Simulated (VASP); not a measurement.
**In2Ni3S2: the relaxed cell at several levels**

Aim: relax In2Ni3S2 at several levels and hold each cell against experiment. The levels: LDA, PBEsol, r2SCAN, r2SCAN + rVV10, BLYP + D3(BJ), optB88-vdW and SCAN. The start is a computed cell from the Materials Project.

Main program and level: VASP 6.6.1; LDA, spin-polarised from a ferromagnetic start; plane waves and PAW (In_d, Ni, S), in the first sound run; inputs show where later runs differ.

The experiments to compare with:

For Ni3In2S2, shandite (Bridgman-type melt-grown crystal, 300 K), “Quantum Linear Magnetoresistance and Fermi Liquid Behavior in Kagome Metal Ni3In2S2” (2024, arxiv:2402.10096) gives, by X-ray diffraction, refined: lattice constant a (a = b, hexagonal setting) 5.37 Å [room-temperature value]; lattice constant c (c, hexagonal setting) 13.53 Å [room-temperature value].

## Step 1: The starting structure

Before any relaxation, the start is as follows. The structure is trigonal, space group R-3m (No. 166). The conventional cell has a = 5.378 Å, b = 5.378 Å, c = 13.482 Å, α = 90.00°, β = 90.00°, γ = 120.00°. Nearest to In lie 6 Ni at 2.69 Å and 2 S at 3.01 Å. Nearest to In lie 6 Ni at 2.73 Å and 6 S at 3.20 Å. Nearest to Ni lie 2 S at 2.15 Å. S has 3 Ni at 2.15 Å and 4 In at 3.01 to 3.20 Å nearest. Farther neighbours and most contacts between anions are not listed.

Structure file:

```cif
data_structure
_symmetry_space_group_name_H-M 'P 1'
_symmetry_Int_Tables_number 1
_cell_length_a 5.4623
_cell_length_b 5.4623
_cell_length_c 5.4623
_cell_angle_alpha 58.978
_cell_angle_beta 58.978
_cell_angle_gamma 58.978
_cell_volume 112.55
loop_
_atom_site_label
_atom_site_type_symbol
_atom_site_fract_x
_atom_site_fract_y
_atom_site_fract_z
_atom_site_occupancy
In1 In 0.50000 0.50000 0.50000 1
In2 In 0.00000 0.00000 0.00000 1
Ni3 Ni 0.50000 0.00000 0.00000 1
Ni4 Ni 0.00000 0.50000 0.00000 1
Ni5 Ni 0.00000 0.00000 0.50000 1
S6 S 0.72308 0.72308 0.72308 1
S7 S 0.27692 0.27692 0.27692 1
```

## Step 2: Relaxation with LDA

The start need not lie at this functional's minimum. ISIF = 3 frees volume, shape and positions, and EDIFFG sets the threshold on forces and stress at which the search stops. LDA, the lowest rung, knows the local density alone.

Contents of INCAR:

```
SYSTEM = In2Ni3S2
PREC = Accurate
ENCUT = 520
EDIFF = 1E-06
NELM = 100
ISMEAR = -1
SIGMA = 0.05
LREAL = .FALSE.
ALGO = Normal
GGA = CA
NBANDS = 47
ISPIN = 2
MAGMOM = 0 0 1 1 1 0 0
LASPH = .TRUE.
LMAXMIX = 4
LORBIT = 11
LWAVE = .FALSE.
LCHARG = .FALSE.
KPAR = 8
IBRION = 2
NSW = 60
ISIF = 3
EDIFFG = -0.01
```

Contents of POSCAR:

```
In2Ni3S2
1.0
    2.6888421947      1.5524037649      4.4940345138
   -2.6888421947      1.5524037649      4.4940345138
    0.0000000000     -3.1048075299      4.4940345138
In Ni S
2 3 2
Direct
    0.5000000000      0.5000000000      0.5000000000
    0.0000000000      0.0000000000      0.0000000000
    0.5000000000      0.0000000000      0.0000000000
    0.0000000000      0.5000000000      0.0000000000
    0.0000000000      0.0000000000      0.5000000000
    0.7230808100      0.7230808100      0.7230808100
    0.2769191900      0.2769191900      0.2769191900
```

Contents of KPOINTS:

```
Automatic mesh
0
Gamma
6 6 6
0 0 0
```

PAW data sets: In_d, Ni and S (PBE family, release 64).

Run with:

```sh
$ mpirun -np 8 vasp_std
```

The program printed:

```text
[banner, memory and clock lines left out]
running    8 mpi-ranks, on    1 nodes
 distrk:  each k-point on    1 cores,    8 groups
 distr:  one band on    1 cores,    1 groups

 POSCAR found type information on POSCAR InNiS
 POSCAR found :  3 types and       7 ions
|                                                                             |
|           W    W    AA    RRRRR   N    N  II  N    N   GGGG   !!!           |
|           W    W   A  A   R    R  NN   N  II  NN   N  G    G  !!!           |
|           W    W  A    A  R    R  N N  N  II  N N  N  G       !!!           |
|           W WW W  AAAAAA  RRRRR   N  N N  II  N  N N  G  GGG   !            |
|           WW  WW  A    A  R   R   N   NN  II  N   NN  G    G                |
|           W    W  A    A  R    R  N    N  II  N    N   GGGG   !!!           |
|                                                                             |
|     For optimal performance we recommend to set                             |
|       NCORE = 2 up to number-of-cores-per-socket                            |
|     NCORE specifies how many cores store one orbital (NPAR=cpu/NCORE).      |
|     This setting can greatly improve the performance of VASP for DFT.       |
|     The default, NCORE=1 might be grossly inefficient on modern             |
|     multi-core architectures or massively parallel machines. Do your        |
|     Unfortunately you need to use the default for GW and RPA                |
|     calculations (for HF NCORE is supported but not extensively tested      |
|     yet).                                                                   |
|                                                                             |

|                                                                             |
|               ----> ADVICE to this user running VASP <----                  |
|                                                                             |
|     You enforced a specific xc type in the INCAR file but a different       |
|     [... a line on the potential file left out ...]
|     I HOPE YOU KNOW WHAT YOU ARE DOING!                                     |
|                                                                             |

 LDA part: xc-table for (Slater(with rela. corr.)+CA(PZ))
 , standard interpolation
 POSCAR, INCAR and KPOINTS ok, starting setup
 FFT: planning ... GRIDC
 FFT: planning ... GRID_SOFT
 FFT: planning ... GRID
 WAVECAR not read
 entering main loop
       N       E                     dE             d eps       ncg     rms          rms(c)
DAV:   1     0.646131164900E+03    0.64613E+03   -0.29575E+04  6039   0.191E+03
DAV:   2     0.511625638678E+02   -0.59497E+03   -0.56708E+03  6016   0.460E+02
DAV:   3    -0.369794333908E+02   -0.88142E+02   -0.84526E+02  6536   0.187E+02
DAV:   4    -0.424927263443E+02   -0.55133E+01   -0.54472E+01  7171   0.459E+01
DAV:   5    -0.427279526158E+02   -0.23523E+00   -0.23509E+00  8766   0.941E+00    0.237E+01
DAV:   6    -0.477908673142E+02   -0.50629E+01   -0.48662E+01  7517   0.933E+01    0.282E+01
DAV:   7    -0.391493097266E+02    0.86416E+01   -0.19597E+01  7707   0.721E+01    0.657E+00
DAV:   8    -0.392018167585E+02   -0.52507E-01   -0.29071E+00  8893   0.142E+01    0.375E+00
DAV:   9    -0.391145259052E+02    0.87291E-01   -0.60124E-01  7303   0.825E+00    0.163E+00
DAV:  10    -0.391162561042E+02   -0.17302E-02   -0.39931E-02  7391   0.143E+00    0.154E+00
DAV:  11    -0.391148448608E+02    0.14112E-02   -0.29218E-03  9330   0.352E-01    0.127E+00
DAV:  12    -0.391126811040E+02    0.21638E-02   -0.44555E-03  9584   0.756E-01    0.288E-01
DAV:  13    -0.391127454147E+02   -0.64311E-04   -0.14901E-03  6638   0.198E-01    0.253E-01
DAV:  14    -0.391127404226E+02    0.49921E-05   -0.53967E-05  8291   0.428E-02    0.186E-01
DAV:  15    -0.391127134293E+02    0.26993E-04   -0.49385E-05  8011   0.430E-02    0.356E-02
DAV:  16    -0.391127149454E+02   -0.15160E-05   -0.28677E-05  8603   0.388E-02    0.427E-02
DAV:  17    -0.391127145099E+02    0.43547E-06   -0.14290E-06  4142   0.109E-02
   1 F= -.39112715E+02 E0= -.39096213E+02  d E =-.391127E+02  mag=     0.0004
 curvature:   0.00 expect dE= 0.000E+00 dE for cont linesearch  0.000E+00
 trial: gam= 0.00000 g(F)=  0.478E-02 g(S)=  0.317E+00 ort = 0.000E+00 (trialstep = 0.100E+01)
 search vector abs. value=  0.321E+00
 bond charge predicted
       N       E                     dE             d eps       ncg     rms          rms(c)
DAV:   1    -0.464833953864E+02   -0.73707E+01   -0.96745E+01  6962   0.116E+02    0.243E+01
DAV:   2    -0.515708988790E+02   -0.50875E+01   -0.72523E+01  6644   0.124E+02    0.290E+01
DAV:   3    -0.391182534696E+02    0.12453E+02   -0.27308E+01  7092   0.938E+01    0.504E+00
DAV:   4    -0.392689395625E+02   -0.15069E+00   -0.49899E+00  8618   0.175E+01    0.463E+00
DAV:   5    -0.391436332960E+02    0.12531E+00   -0.61639E-01  7558   0.933E+00    0.253E+00
DAV:   6    -0.391377223594E+02    0.59109E-02   -0.72426E-02  8200   0.194E+00    0.130E+00
DAV:   7    -0.391312923854E+02    0.64300E-02   -0.19131E-02  9758   0.185E+00    0.369E-01
DAV:   8    -0.391306474406E+02    0.64494E-03   -0.48840E-03  7669   0.757E-01    0.250E-01
DAV:   9    -0.391306024948E+02    0.44946E-04   -0.97736E-04  7620   0.172E-01    0.171E-01
DAV:  10    -0.391305937020E+02    0.87928E-05   -0.75037E-05  9214   0.881E-02    0.666E-02
DAV:  11    -0.391305954136E+02   -0.17116E-05   -0.24512E-05  9114   0.295E-02    0.155E-02
DAV:  12    -0.391305943257E+02    0.10879E-05   -0.37870E-06  7222   0.194E-02    0.860E-03
DAV:  13    -0.391305942191E+02    0.10659E-06   -0.23911E-06  6129   0.618E-03
   2 F= -.39130594E+02 E0= -.39116909E+02  d E =-.178797E-01  mag=    -0.0000
[...]
3 F= -.39202276E+02 E0= -.39187079E+02  d E =-.895616E-01  mag=    -0.0000
[...]
4 F= -.39220382E+02 E0= -.39205347E+02  d E =-.181064E-01  mag=     0.0000
[...]
5 F= -.39224143E+02 E0= -.39209259E+02  d E =-.218666E-01  mag=    -0.0000
[...]
6 F= -.39224158E+02 E0= -.39209267E+02  d E =-.218817E-01  mag=     0.0000
[...]
7 F= -.39224151E+02 E0= -.39209254E+02  d E =-.218752E-01  mag=     0.0000
[...]
8 F= -.39224317E+02 E0= -.39209431E+02  d E =-.166184E-03  mag=    -0.0000
 trial-energy change:   -0.000166  1 .order   -0.000178   -0.000236   -0.000119
 step:   2.0806(harm=  2.0806)  dis= 0.00162  next Energy=   -39.224390 (dE=-0.239E-03)
 bond charge predicted
       N       E                     dE             d eps       ncg     rms          rms(c)
DAV:   1    -0.392250906650E+02   -0.77340E-03   -0.25673E-02  7024   0.103E+00    0.194E-01
DAV:   2    -0.392247662206E+02    0.32444E-03   -0.30073E-03  8114   0.723E-01    0.146E-01
DAV:   3    -0.392245197707E+02    0.24645E-03   -0.13128E-03  7484   0.515E-01    0.101E-01
DAV:   4    -0.392243493700E+02    0.17040E-03   -0.32213E-04  8592   0.225E-01    0.251E-02
DAV:   5    -0.392243454584E+02    0.39116E-05   -0.63790E-05  7556   0.684E-02    0.128E-02
DAV:   6    -0.392243456821E+02   -0.22375E-06   -0.88733E-06  7631   0.273E-02
   9 F= -.39224346E+02 E0= -.39209468E+02  d E =-.194386E-03  mag=     0.0000
 curvature:  -1.03 expect dE=-0.179E-04 dE for cont linesearch -0.175E-05
 trial: gam= 0.14631 g(F)=  0.158E-05 g(S)=  0.157E-04 ort =-0.196E-04 (trialstep = 0.124E+01)
 search vector abs. value=  0.165E-04
 reached required accuracy - stopping structural energy minimisation
```

The job ended after 3.5 min (8 MPI ranks of AMD EPYC 9R45, shared host; peak memory 3.3 GiB; 26 min of CPU time).

Lines that name or quote the potential files are left out of all logs, and their timing lines are given in words.

From OUTCAR (step 2):

```text
ion  position               nearest neighbor table
   1  0.500  0.500  0.500-   5 2.69   5 2.69   3 2.69   3 2.69   4 2.69   4 2.69   6 3.01   7 3.01
                             2 3.83   2 3.83   2 3.83   2 3.83   2 3.83   2 3.83
   2  0.000  0.000  0.000-   3 2.73   4 2.73   4 2.73   3 2.73   5 2.73   5 2.73   6 3.20   7 3.20
                             6 3.20   7 3.20   6 3.20   7 3.20   1 3.83   1 3.83   1 3.83   1 3.83
   3  0.500  0.000  0.000-   6 2.15   7 2.15   4 2.69   4 2.69   1 2.69   1 2.69   5 2.69   5 2.69
                             2 2.73   2 2.73
   4  0.000  0.500  0.000-   6 2.15   7 2.15   3 2.69   3 2.69   1 2.69   5 2.69   1 2.69   5 2.69
                             2 2.73   2 2.73
   5  0.000  0.000  0.500-   6 2.15   7 2.15   1 2.69   1 2.69   3 2.69   4 2.69   4 2.69   3 2.69
                             2 2.73   2 2.73
   6  0.723  0.723  0.723-   5 2.15   4 2.15   3 2.15   1 3.01   2 3.20   2 3.20   2 3.20
   7  0.277  0.277  0.277-   5 2.15   4 2.15   3 2.15   1 3.01   2 3.20   2 3.20   2 3.20

  LATTYP: Found a trigonal (rhomboedric) cell.
 ALAT       =     5.4622500866
 COS(alpha) =     0.5153619991

 Subroutine GETGRP returns: Found 12 space group operations
 (whereof 12 operations were pure point group operations)

The static configuration has the point symmetry D_3d.

 Found     32 irreducible k-points:

   k-points           NKPTS =     32   k-points in BZ     NKDIM =     32   number of bands    NBANDS=     47

   dimension x,y,z NGX =    42 NGY =   42 NGZ =   42
   dimension x,y,z NGXF=    84 NGYF=   84 NGZF=   84

   ENCUT  =  520.0 eV  38.22 Ry    6.18 a.u.  10.16 10.16 10.16*2*pi/ulx,y,z

   NELECT =      68.0000    total number of electrons

 k-points in reciprocal lattice and weights: Automatic mesh
   0.00000000  0.00000000  0.00000000       0.005
   0.16666667  0.00000000  0.00000000       0.028
   0.33333333  0.00000000  0.00000000       0.028
   0.50000000  0.00000000  0.00000000       0.014
   0.16666667  0.16666667  0.00000000       0.028
   0.33333333  0.16666667  0.00000000       0.056
   0.50000000  0.16666667  0.00000000       0.056
  -0.33333333  0.16666667 -0.00000000       0.056
  -0.16666667  0.16666667  0.00000000       0.028
[...]
-0.33333333  0.50000000  0.33333333       0.028
   0.50000000  0.50000000  0.50000000       0.005

 average (electrostatic) potential at core
       1 -91.8252       2 -91.9344       3 -82.0014       4 -82.0014       5 -82.0014
       6 -83.3150       7 -83.3150

 E-fermi :   8.9842

 spin component 1
 k-point     1 :       0.0000    0.0000    0.0000
  band No.  band energies     occupation
    ...
     32       7.5981      1.00000
     33       7.5981      1.00000
     34       8.2504      1.00000
     35       8.6441      0.99889
     36       8.6441      0.99889
     37       9.5783      0.00001
     38       9.6630      0.00000
     39      12.9834      0.00000
     40      12.9834      0.00000
     41      14.0736      0.00000
    ...

 k-point     2 :       0.1667    0.0000    0.0000
  band No.  band energies     occupation
    ...
     32       7.6919      1.00000
     33       7.9067      1.00000
     34       8.4802      0.99996
     35       8.9134      0.80479
     36       8.9341      0.73151
     37       9.9006      0.00000
     38      10.5303      0.00000
     39      12.9558      0.00000
     40      13.1914      0.00000
     41      13.4053      0.00000
    ...

 k-point     3 :       0.3333    0.0000    0.0000
  band No.  band energies     occupation
    ...
     30       7.3693      1.00000
     31       7.5900      1.00000
     32       7.5955      1.00000
     33       8.4819      0.99996
     34       8.7153      0.99540
     35       9.1731      0.02235
     36       9.9304      0.00000
     37      10.3335      0.00000
     38      12.1999      0.00000
     39      12.6024      0.00000
    ...

 k-point     4 :       0.5000    0.0000    0.0000
  band No.  band energies     occupation
    ...
     30       7.4369      1.00000
     31       7.5247      1.00000
     32       7.6629      1.00000
     33       8.7684      0.98683
     34       8.7945      0.97797
     35       9.8329      0.00000
     36       9.9853      0.00000
     37      10.8940      0.00000
     38      11.8566      0.00000
     39      12.0932      0.00000
    ...

 k-point     5 :       0.1667    0.1667    0.0000
  band No.  band energies     occupation
    ...
     30       7.4084      1.00000
     31       7.5723      1.00000
     32       7.6866      1.00000
     33       7.8040      1.00000
     34       8.3233      1.00000
     35       9.0885      0.11054
     36       9.4255      0.00015
     37      10.0045      0.00000
     38      10.6045      0.00000
     39      12.6061      0.00000
    ...

 k-point     6 :       0.3333    0.1667    0.0000
  band No.  band energies     occupation
    ...
     30       7.4767      1.00000
     31       7.5515      1.00000
     32       7.7449      1.00000
     33       8.0429      1.00000
     34       8.5334      0.99988
     35       9.3921      0.00029
     36      10.1289      0.00000
     37      10.6048      0.00000
     38      11.7427      0.00000
     39      12.0799      0.00000
    ...

  Total       -0.0281168     -0.0281168     -0.0264914      0.0000000      0.0000000      0.0000000
  in kB       -0.4242094     -0.4242094     -0.3996856      0.0000000      0.0000000      0.0000000
  external PRESSURE =      -0.4160348 kB  Pullay stress =       0.0000000 kB

  energy-cutoff  :      520.00
  volume of cell :      106.19
      direct lattice vectors                 reciprocal lattice vectors
     2.634869647  1.521242700  4.415582605     0.189762708  0.109559551  0.075490227
    -2.634869647  1.521242700  4.415582605    -0.189762708  0.109559551  0.075490227
     0.000000000 -3.042485400  4.415582605     0.000000000 -0.219119101  0.075490227

 POSITION                                       TOTAL-FORCE (eV/Angst)
 -----------------------------------------------------------------------------------
      0.00000     -0.00000      6.62337         0.000000      0.000000      0.000000
      0.00000     -0.00000      0.00000        -0.000000      0.000000      0.000000
      1.31743      0.76062      2.20779        -0.000000      0.000000      0.000000
     -1.31743      0.76062      2.20779         0.000000      0.000000      0.000000
      0.00000     -1.52124      2.20779        -0.000000      0.000000      0.000000
      0.00000     -0.00000      9.54561         0.000000     -0.000000      0.004052
      0.00000     -0.00000      3.70114        -0.000000      0.000000     -0.004052
 -----------------------------------------------------------------------------------
    total drift:                               -0.000000      0.000000     -0.000000

  FREE ENERGIE OF THE ION-ELECTRON SYSTEM (eV)
  ---------------------------------------------------
  free  energy   TOTEN  =       -39.2243456821 eV

  energy  without entropy=      -39.1945905726  energy(sigma->0) =      -39.20946813

 reached required accuracy - stopping structural energy minimisation

 total charge
# of ion       s       p       d       tot
------------------------------------------
    1        0.927   0.655   9.903  11.485
    2        0.899   0.622   9.900  11.421
    3        0.467   0.590   8.520   9.577
    4        0.467   0.590   8.520   9.577
    5        0.467   0.590   8.520   9.577
    6        1.334   2.329   0.000   3.663
    7        1.334   2.329   0.000   3.663
--------------------------------------------------
tot          5.896   7.704  45.362  58.962

 magnetization (x)
# of ion       s       p       d       tot
------------------------------------------
    1       -0.000  -0.000   0.000   0.000
    2       -0.000  -0.000   0.000  -0.000
    3        0.000   0.000   0.000   0.000
    4        0.000   0.000   0.000   0.000
    5        0.000   0.000   0.000   0.000
    6       -0.000  -0.000   0.000  -0.000
    7       -0.000  -0.000   0.000  -0.000
--------------------------------------------------
tot          0.000   0.000   0.000   0.000

[... 1 further part left out ...]
```

The moments of the start collapse, so the state is non-magnetic; other starts or orders were not tried. The PAW data sets were made with PBE, though LDA sets exist; this is a small mismatch. The run keeps the 12 symmetry operations of its start, so it cannot find a distortion of lower symmetry.

Step by step:

```tsv
step	energy less that of the first step (eV)	largest force (eV/Å)	pressure (GPa)	volume (Å³)
1	0.0000	0.2226	-5.57	112.55
2	-0.0179	1.2644	5.47	103.69
3	-0.0896	0.5201	-0.25	107.72
4	-0.1077	0.2245	-0.11	106.75
5	-0.1114	0.0048	0.06	106.03
6	-0.1114	0.0163	0.07	106.07
7	-0.1114	0.0258	0.02	106.10
8	-0.1116	0.0112	0.04	106.15
9	-0.1116	0.0041	-0.04	106.19
```

```tsv
conventional cell, symmetrised	before	after	change
a (Å)	5.378	5.270	-2.0 %
b (Å)	5.378	5.270	-2.0 %
c (Å)	13.482	13.247	-1.7 %
volume (Å³/atom)	16.08	15.17	-5.7 %
```

The atoms that moved most (Å, as changes of fractional coordinates times the final cell):

```tsv
atom	dx	dy	dz	length
S7	0.000	0.000	0.033	0.033
S6	0.000	0.000	-0.033	0.033
```

The relaxed structure:

```
In Ni S
1.0
     2.63487    1.52124    4.41558
    -2.63487    1.52124    4.41558
     0.00000   -3.04249    4.41558
In Ni S
2 3 2
Direct
  0.50000 0.50000 0.50000
  0.00000 0.00000 0.00000
  0.50000 0.00000 0.00000
  0.00000 0.50000 0.00000
  0.00000 0.00000 0.50000
  0.72060 0.72060 0.72060
  0.27940 0.27940 0.27940
```

This step gave:

```
electrons                       : 68
bands                           : 47
irreducible k-points            : 32
symmetry operations             : 12
free energy (TOTEN)             : -39.22 eV
energy at zero smearing         : -39.21 eV
Fermi energy                    : 8.984 eV
pressure                        : -0.04160 GPa
metallic                        : yes
SCF cycles over all ionic steps : 83
```

The spin moment in the PAW sphere vanishes on all atoms.

It ends with a largest force of 0.004 eV/Å and a pressure of -0.04 GPa. The conventional cell has a = 5.270 and c = 13.247 Å.

[end of part 1 of 4]

[Lines on the potential files, build, host, timing and source positions are cut from VASP's logs without a mark.]

[Logs are printed without paths, hosts, clocks, repeated set-up lines and the standing remarks that a program may print on its own settings, such as how far it seeks lower states.]

[Hosts, paths, dates, database ids (printed as entryN), source tags and the programs' standing remarks are cut or masked in the printed files.]

[A measured line is paired with the nearest computed mode of its activity, which favours agreement.]

[In band tables of VASP the shares of atoms and orbitals are scaled to a sum of 1 inside the atoms' spheres.]
